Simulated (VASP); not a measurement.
# Pt in VASP: notebook

Pt is run at these levels: PBE; tasks: relaxation of the atoms, single point.

Program: VASP 6.6.1. These are calculated values, not measurements. Logs are shortened: lines on timing, memory, paths and dates and some standing lists are left out, and cuts for length are marked.

## 1. The cell of the first run

The cell holds a slab with vacuum, 3 atoms: a = 2.807 Å, b = 2.807 Å, c = 17.970 Å, α = 90.00°, β = 90.00°, γ = 90.00°.

## 2. Relaxation of the atoms, PBE

The input, INCAR:

```
SYSTEM = Pt
ALGO = Normal ; DIPOL = 0.5 0.5 0.500
EDIFF = 1E-6 ; EDIFFG = -0.03
ENCUT = 520 ; GGA = PE
IBRION = 2 ; IDIPOL = 3
ISIF = 2 ; ISMEAR = 0
LASPH = .True. ; LCHARG = .False.
LDIPOL = .True. ; LREAL = .False.
LWAVE = .False. ; NELM = 60
NSW = 70 ; PREC = Accurate
SIGMA = 0.1
```

The input, KPOINTS:

```
k-points
0
Gamma
  10 10 1
  0 0 0
```

The input, POSCAR:

```
Pt
1.0
    2.8072917802      0.0000000000      0.0000000000
    0.0000000000      2.8072917802      0.0000000000
    0.0000000000      0.0000000000     17.9701101091
Pt
3
Selective dynamics
Direct
    0.5000000000      0.5000000000      0.3895357323  F F F
    0.0000000000      0.0000000000      0.5000000000  T T T
    0.5000000000      0.5000000000      0.6104642677  T T T
```

Potentials or basis: VASP PAW PBE potentials, release 64 (Pt).

Run with:

```
$ cat potpaw_PBE.64/Pt/POTCAR > POTCAR
$ mpirun -np 1 vasp_std > vasp.out
```

OUTCAR:

```text
SYSTEM = Pt
   EDIFF = 1E-6
   EDIFFG = -0.03
   ENCUT = 520
   GGA = PE
   IBRION = 2
   ISIF = 2
   ISMEAR = 0
   LASPH = .True.
   LREAL = .False.
   NELM = 60
   NSW = 70
   PREC = Accurate

 ion  position               nearest neighbor table
   1  0.500  0.500  0.390-   2 2.81   2 2.81   2 2.81   2 2.81
   2  0.000  0.000  0.500-   1 2.81   3 2.81   1 2.81   3 2.81   1 2.81   3 2.81   1 2.81   3 2.81

   3  0.500  0.500  0.610-   2 2.81   2 2.81   2 2.81   2 2.81

  LATTYP: Found a simple tetragonal cell.
 ALAT       =     2.8072917802
 C/A-ratio  =     6.4012263477

  Lattice vectors:

 A1 = (   2.8072917802,   0.0000000000,   0.0000000000)
 A2 = (   0.0000000000,   2.8072917802,   0.0000000000)
 A3 = (   0.0000000000,   0.0000000000,  17.9701101091)

Analysis of symmetry for initial positions (statically):
=====================================================================
 Subroutine PRICEL returns:
 Original cell was already a primitive cell.

 Routine SETGRP: Setting up the symmetry group for a
 simple tetragonal supercell.

 Subroutine GETGRP returns: Found 16 space group operations
 (whereof 16 operations were pure point group operations)
 out of a pool of 16 trial point group operations.

The static configuration has the point symmetry D_4h.

Analysis of symmetry for dynamics (positions and initial velocities):
=====================================================================
 Subroutine PRICEL returns:
 Original cell was already a primitive cell.

 Routine SETGRP: Setting up the symmetry group for a
 simple tetragonal supercell.

 Subroutine GETGRP returns: Found 16 space group operations
 (whereof 16 operations were pure point group operations)
 out of a pool of 16 trial point group operations.

The dynamic configuration has the point symmetry D_4h.

Analysis of constrained symmetry for selective dynamics:
=====================================================================
 Subroutine PRICEL returns:
 Original cell was already a primitive cell.

 Routine SETGRP: Setting up the symmetry group for a
 simple tetragonal supercell.

 Subroutine GETGRP returns: Found  8 space group operations
 (whereof  8 operations were pure point group operations)
 out of a pool of 16 trial point group operations.

The constrained configuration has the point symmetry C_4v.

 Subroutine INISYM returns: Found  8 space group operations
 (whereof  8 operations are pure point group operations),
 and found     1 'primitive' translations

----------------------------------------------------------------------------------------

                                     Primitive cell

  volume of cell :     141.6204

  direct lattice vectors                    reciprocal lattice vectors
     2.807291780  0.000000000  0.000000000     0.356215199  0.000000000  0.000000000
     0.000000000  2.807291780  0.000000000     0.000000000  0.356215199  0.000000000
     0.000000000  0.000000000 17.970110109     0.000000000  0.000000000  0.055647962

  length of vectors
     2.807291780  2.807291780 17.970110109     0.356215199  0.356215199  0.055647962

  position of ions in fractional coordinates (direct lattice)
     0.500000000  0.500000000  0.389535732
     0.000000000  0.000000000  0.500000000
     0.500000000  0.500000000  0.610464268

  ion indices of the primitive-cell ions
   primitive index   ion index
                 1           1
                 2           2
                 3           3

----------------------------------------------------------------------------------------

 KPOINTS: k-points

Automatic generation of k-mesh.
 Grid dimensions read from file:
 generate k-points for:   10   10    1

 Generating k-lattice:

  Cartesian coordinates                     Fractional coordinates (reciprocal lattice)
     0.035621520  0.000000000  0.000000000     0.100000000  0.000000000  0.000000000
     0.000000000  0.035621520  0.000000000     0.000000000  0.100000000  0.000000000
     0.000000000  0.000000000  0.055647962     0.000000000  0.000000000  1.000000000

  Length of vectors
     0.035621520  0.035621520  0.055647962

  Shift w.r.t. Gamma in fractional coordinates (k-lattice)
     0.000000000  0.000000000  0.000000000

 Subroutine IBZKPT returns following result:
 ===========================================

 Found     21 irreducible k-points:

 Following reciprocal coordinates:
            Coordinates               Weight
  0.000000  0.000000  0.000000      1.000000
  0.100000  0.000000  0.000000      4.000000
  0.200000  0.000000  0.000000      4.000000
  0.300000  0.000000  0.000000      4.000000
  0.400000  0.000000  0.000000      4.000000
  0.500000  0.000000  0.000000      2.000000
[... 13 lines left out ...]
  0.500000  0.400000  0.000000      4.000000
  0.500000  0.500000  0.000000      1.000000
   k-points           NKPTS =     21   k-points in BZ     NKDIM =     21   number of bands    NBANDS=     19
   number of dos      NEDOS =    301   number of ions     NIONS =      3
   total plane-waves  NPLWV =  80640
   dimension x,y,z NGX =    24 NGY =   24 NGZ =  140
   dimension x,y,z NGXF=    48 NGYF=   48 NGZF=  280
   ions per type =               3
   NGX,Y,Z   is equivalent  to a cutoff of  14.21, 14.21, 12.95 a.u.
   NGXF,Y,Z  is equivalent  to a cutoff of  28.43, 28.43, 25.90 a.u.
 SYSTEM =  Pt
   PREC   = accura    normal or accurate (medium, high low for compatibility)
   ISTART =      0    job   : 0-new  1-cont  2-samecut
   ICHARG =      2    charge: 1-file 2-atom 10-const
   ISPIN  =      1    spin polarized calculation?
   LNONCOLLINEAR =      F non collinear calculations
   LSORBIT =      F    spin-orbit coupling
   LASPH  =      T    aspherical Exc in radial PAW
   ENCUT  =  520.0 eV  38.22 Ry    6.18 a.u.   5.22  5.22 33.41*2*pi/ulx,y,z
   NELM   =     60;   NELMIN=  2; NELMDL= -5     # of ELM steps
   EDIFF  = 0.1E-05   stopping-criterion for ELM
   LREAL  =      F    real-space projection
   EDIFFG = -.3E-01   stopping-criterion for IOM
   NSW    =     70    number of steps for IOM
   IBRION =      2    ionic relax: 0-MD 1-quasi-New 2-CG
   NFREE  =      1    steps in history (QN), initial steepest desc. (CG)
   ISIF   =      2    stress and relaxation
   ISYM   =      2    0-nonsym 1-usesym 2-fastsym
   POTIM  = 0.5000    time-step for ionic-motion
   TEBEG  =    0.0;   TEEND  =   0.0 temperature during run
   PSTRESS=    0.0 pullay stress
   NELECT =      30.0000    total number of electrons
   NUPDOWN=      -1.0000    fix difference up-down
   EMIN   =  10.00;   EMAX   =-10.00  energy-range for DOS
   EFERMI =   0.00;   METHOD = LEGACY
   ISMEAR =     0;   SIGMA  =   0.10  broadening in eV -4-tet -1-fermi 0-gaus
   EFERMI_NEDOS =   21; number of points for ismear=-14 and -15
   IALGO  =     38    algorithm
   IMIX   =      4    mixing-type and parameters
     AMIX     =   0.40;   BMIX     =  1.00
     AMIX_MAG =   1.60;   BMIX_MAG =  1.00
  volume/ion in A,a.u.               =      47.21       318.57
  Fermi-wavevector in a.u.,A,eV,Ry     =   0.975903  1.844189 12.958006  0.952387
  Thomas-Fermi vector in A             =   2.106479
   LORBIT       =      0    0 simple, 1 ext, 2 COOP (PROOUT), +10 PAW based schemes
   GGA     = PE    functional components
   LHFCALC =     F    Hartree Fock is set to
   AEXX    =    0.0000 exact exchange contribution
   IVDW    =     0    specifies the selected vdW correction
   LEPSILON=     F    determine dielectric tensor
   LRPA    =     F    only Hartree local field effects (RPA)
 conjugate gradient relaxation of ions
 non-spin polarized calculation
 Gauss-broadening in eV      SIGMA  =   0.10
  energy-cutoff  :      520.00
  volume of cell :      141.62
 maximum number of plane-waves:      3867
 NGX is ok and might be reduce to    24
   NGX = 11   NGY = 11   NGZ = 67

--------------------------------------- Ionic step        1  -------------------------------------------

 number of electron      29.9999994 magnetization

 Free energy of the ion-electron system (eV)
  ---------------------------------------------------
  ext. energy  EPLUGINS =         0.00000000
  ---------------------------------------------------
  free energy    TOTEN  =       -16.46791036 eV

  energy without entropy =      -16.43732749  energy(sigma->0) =      -16.45261893

------------------------ aborting loop because EDIFF is reached ----------------------------------------

  FORCE on cell =-STRESS in cart. coord.  units (eV):
  Direction    XX          YY          ZZ          XY          YZ          ZX
  --------------------------------------------------------------------------------------
  -------------------------------------------------------------------------------------
  Total       -4.6724962     -4.6724962     -1.4988394      0.0000000      0.0000000      0.0000000
  in kB      -52.8607958    -52.8607958    -16.9566410      0.0000000      0.0000000      0.0000000
  external PRESSURE =     -40.8927442 kB  Pullay stress =       0.0000000 kB
[... 203 lines left out ...]
  FREE ENERGIE OF THE ION-ELECTRON SYSTEM (eV)
  ---------------------------------------------------
  free  energy   TOTEN  =       -16.4902428812 eV

  energy  without entropy=      -16.4605912487  energy(sigma->0) =      -16.47541706

 dipolmoment           0.000000      0.000000     -0.000634 electrons x Angstroem

--------------------------------------- Ionic step        7  -------------------------------------------

 number of electron      29.9999994 magnetization

 dipolmoment           0.000000      0.000000      0.000180 electrons x Angstroem

 Free energy of the ion-electron system (eV)
  ---------------------------------------------------
  ext. energy  EPLUGINS =         0.00000000
  ---------------------------------------------------
  free energy    TOTEN  =       -16.49082228 eV

  energy without entropy =      -16.46150084  energy(sigma->0) =      -16.47616156

 E-fermi :  -0.3181     XC(G=0):  -5.3859

 val. band max:       -0.3187112932   @ k =   0.4000   0.4000   0.0000
 cond. band min:      -0.3155848869   @ k =   0.4000   0.0000   0.0000
 fundamental gap:      0.0031264063
 Fermi energy:        -0.3181418994

 k-point     1 :       0.0000    0.0000    0.0000
  band No.  band energies     occupation
      1      -9.1720      2.00000
      2      -6.6584      2.00000
      3      -6.5263      2.00000
      4      -6.2463      2.00000
      5      -4.9321      2.00000
      6      -4.0000      2.00000
[... 11 lines left out ...]
     18      -0.1751      0.04309
     19       1.8143      0.00000
[... 425 lines left out ...]
      5      -5.0069      2.00000
      6      -3.7555      2.00000
[... 11 lines left out ...]
     18       7.0605      0.00000
     19       7.0605      0.00000

------------------------ aborting loop because EDIFF is reached ----------------------------------------

 vacuum level on the upper side and lower side of the slab       (xc-potential included)        -0.005        -0.009

  FORCE on cell =-STRESS in cart. coord.  units (eV):
  Direction    XX          YY          ZZ          XY          YZ          ZX
  --------------------------------------------------------------------------------------
  -------------------------------------------------------------------------------------
  Total       -3.2854252     -3.2854252     -0.0267693      0.0000000     -0.0000000      0.0000000
  in kB      -37.1686097    -37.1686097     -0.3028459      0.0000000     -0.0000000      0.0000000
  external PRESSURE =     -24.8800217 kB  Pullay stress =       0.0000000 kB

 VOLUME and BASIS-vectors are now :
 -----------------------------------------------------------------------------
  energy-cutoff  :      520.00
  volume of cell :      141.62
      direct lattice vectors                 reciprocal lattice vectors
     2.807291780  0.000000000  0.000000000     0.356215199  0.000000000  0.000000000
     0.000000000  2.807291780  0.000000000     0.000000000  0.356215199  0.000000000
     0.000000000  0.000000000 17.970110109     0.000000000  0.000000000  0.055647962
[... 9 lines left out ...]
  FREE ENERGIE OF THE ION-ELECTRON SYSTEM (eV)
  ---------------------------------------------------
  free  energy   TOTEN  =       -16.4908222790 eV

  energy  without entropy=      -16.4615008372  energy(sigma->0) =      -16.47616156

 reached required accuracy - stopping structural energy minimisation

 vacuum level on the upper side and lower side of the slab         5.364         5.361
```

Wall time 7.9 min (1 thread of AMD EPYC 7R13, shared host); peak memory 0.26 GiB.

What came out:

```
Free energy               : -16.4908 eV
Energy gained by relaxing : 7.6 meV/atom
Ionic steps               : 7
Band gap on the k mesh    : zero (band 15 reaches 0.52 eV, above the bottom of band 16 at -0.66 eV)
```

The path:
| step | energy change (eV) | largest force on free atoms (eV/Å) | pressure (GPa) |
| --- | --- | --- | --- |
| 1 | 0.0000 | 0.3679 | -4.09 |
| 2 | -0.0057 | 0.2648 | -3.87 |
| 3 | -0.0112 | 0.3119 | -3.42 |
| 4 | -0.0114 | 0.3684 | -3.30 |
| 5 | -0.0158 | 0.2934 | -3.13 |
| 6 | -0.0223 | 0.0864 | -2.68 |
| 7 | -0.0229 | 0.0053 | -2.49 |

Final structure:
```
Pt
1.0
     2.80729    0.00000    0.00000
     0.00000    2.80729    0.00000
     0.00000    0.00000   17.97011
Pt
3
Direct
  0.50000 0.50000 0.38954
  0.00000 0.00000 0.49660
  0.50000 0.50000 0.60370
```

Caveat: spin-orbit coupling is left out, which moves the levels of the heavy elements.

## 3. Single point, PBE

The input, INCAR:

```
SYSTEM = Pt
ALGO = Normal
DIPOL = 0.5 0.5 0.497
EDIFF = 1E-7
ENCUT = 520
GGA = PE
IDIPOL = 3
ISIF = 2
ISMEAR = 0
LASPH = .TRUE.
LCHARG = .TRUE.
LDIPOL = .TRUE.
LELF = .TRUE.
LREAL = .FALSE.
LVACPOTAV = .TRUE.
LVHAR = .TRUE.
LWAVE = .FALSE.
NBANDS = 22
NELM = 60
PREC = Accurate
SIGMA = 0.1
```

The input, KPOINTS:

```
k-points
0
G
  10 10 1
  0 0 0
```

The input, POSCAR:

```
Pt
1.0
    2.8072917802      0.0000000000      0.0000000000
    0.0000000000      2.8072917802      0.0000000000
    0.0000000000      0.0000000000     17.9701101091
Pt
3
Direct
    0.5000000000      0.5000000000      0.3895357323
    0.0000000000      0.0000000000      0.4967415311
    0.5000000000      0.5000000000      0.6038727488
```

Potentials or basis: VASP PAW PBE potentials, release 64 (Pt).

Run with:

```
$ cat potpaw_PBE.64/Pt/POTCAR > POTCAR
$ mpirun -np 1 vasp_std > vasp.out
```

Wall time 2.9 min (1 thread of Intel Xeon 8259CL, shared host); peak memory 0.28 GiB.

It converged, with:

```
Free energy            : -16.4908 eV
Largest force          : 0.012 eV/Å
Band gap on the k mesh : zero (band 15 reaches 0.52 eV, above the bottom of band 16 at -0.67 eV)
```

Forces on the atoms (eV/Å):
```
Pt   0.000  0.000  0.012
Pt   0.000  0.000 -0.009
Pt   0.000  0.000 -0.003
```

Levels at points of the mesh, in eV from the Fermi level:
```csv
k point,band 13,band 14,band 15,band 16,band 17,band 18
"(0.00, 0.00, 0.00)",-1.28,-0.37,-0.16,0.08,0.14,0.14
"(0.50, 0.00, 0.00)",-0.41,-0.29,0.04,0.79,1.73,1.75
"(0.50, 0.50, 0.00)",0.34,0.83,0.84,3.63,3.63,7.38
```

Caveat: spin-orbit coupling is left out, which moves the levels of the heavy elements.
